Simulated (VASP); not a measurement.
A run of VASP 6.6.1 is set up as follows.

The input INCAR:

```
SYSTEM = ScZn
PREC     = Accurate       ! precision mode
ENCUT    = 520            ! plane-wave cutoff, eV
EDIFF    = 1E-6           ! SCF threshold, eV
ISMEAR   = 0              ! smearing method
SIGMA    = 0.15           ! smearing width, eV
LREAL    = .FALSE.        ! projectors in reciprocal space
LASPH    = .TRUE.         ! aspherical terms in the spheres
NELM     = 100            ! most SCF steps
ALGO     = Fast           ! electronic algorithm
ISIF     = 2              ! what is computed and relaxed
LWAVE    = .FALSE.        ! write WAVECAR
LCHARG   = .FALSE.        ! write CHGCAR
GGA      = PS             ! functional
NBANDS   = 18             ! bands
```

KPOINTS

```
Automatic mesh
0
G
  14 14 14
  0 0 0
```

File POSCAR:

```
ScZn
1.0
    3.3500000000      0.0251250000      0.0000000000
    0.0251250000      3.3500000000      0.0000000000
    0.0000000000      0.0000000000      3.3500000000
Sc Zn
1 1
Direct
    0.0000000000      0.0000000000      0.0000000000
    0.5000000000      0.5000000000      0.5000000000
```

Potentials or basis: VASP PAW PBE potentials, release 64 (Sc_sv, Zn).

Command:

```sh
$ cat potpaw_PBE.64/Sc_sv/POTCAR potpaw_PBE.64/Zn/POTCAR > POTCAR
$ mpirun -np 1 vasp_std > vasp.out
```

Task: Predict the band gap on the k mesh.

Result: Zero (an odd number of electrons rules out a gap without spin polarisation).

Task: Predict the pressure.

Result: -3.1 GPa.

Stress tensor (GPa, compression positive):
```
-3.14 -0.98  0.00
-0.98 -3.14  0.00
 0.00  0.00 -3.13
```

Caveat: the cell differs from its parent crystal (strain +0.0150 x Voigt [0, 0, 0, 0, 0, 1]); the cell stands under tension; the PAW data sets were made with another functional, which shifts forces and pressure a little.

Cost: the PBEsol single point behind this (2 atoms in its input) took 3.8 min (wall time) on one MPI rank of AMD EPYC 9R45 (Zen 5). The host was shared with other jobs.
